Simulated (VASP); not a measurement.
Yb (fcc): the bulk modulus from VASP (plane waves, PAW) at several levels of theory. Static lattice, third-order Birch-Murnaghan fit over five volumes. The filled 4f shell of divalent Yb is frozen in the core of the potential, so its response to pressure is missing. The k-meshes differ (8×8×8 for PBE, 9×9×9 for PBEsol, 12×12×12 for r2SCAN), so small differences between levels aren't settled. The measured value holds thermal and zero-point effects that the static calculation lacks.

| level | bulk modulus (GPa) | error against measurement |
|---|---|---|
| PBE | 14.5 | -10.9 % |
| PBEsol | 18.0 | +10.2 % |
| r2SCAN | 16.8 | +2.8 % |

Measured: 16.3 GPa (as given by doi:10.1007/BF02743909 (ytterbium under pressure), abstract).

The cell of the PBE run:

Space group Fm-3m (No. 225); a = b = c = 5.4235 Å, α = β = γ = 90.00°

| atom | site | symmetry | x | y | z |
|---|---|---|---|---|---|
| Yb | 4a | m-3m | 0.0000 | 0.0000 | 0.0000 |
(The calculation used a cell of 1 atom; values per cell refer to that cell.)

Only levels that ran to the end are used. Left out are those held back, those with too coarse a band path, GW runs whose mesh misses a band edge, hybrids' fits of cells that aren't cubic and levels without matching references; a question may draw on a part of the rest.

The compound is Yb in the fcc structure.
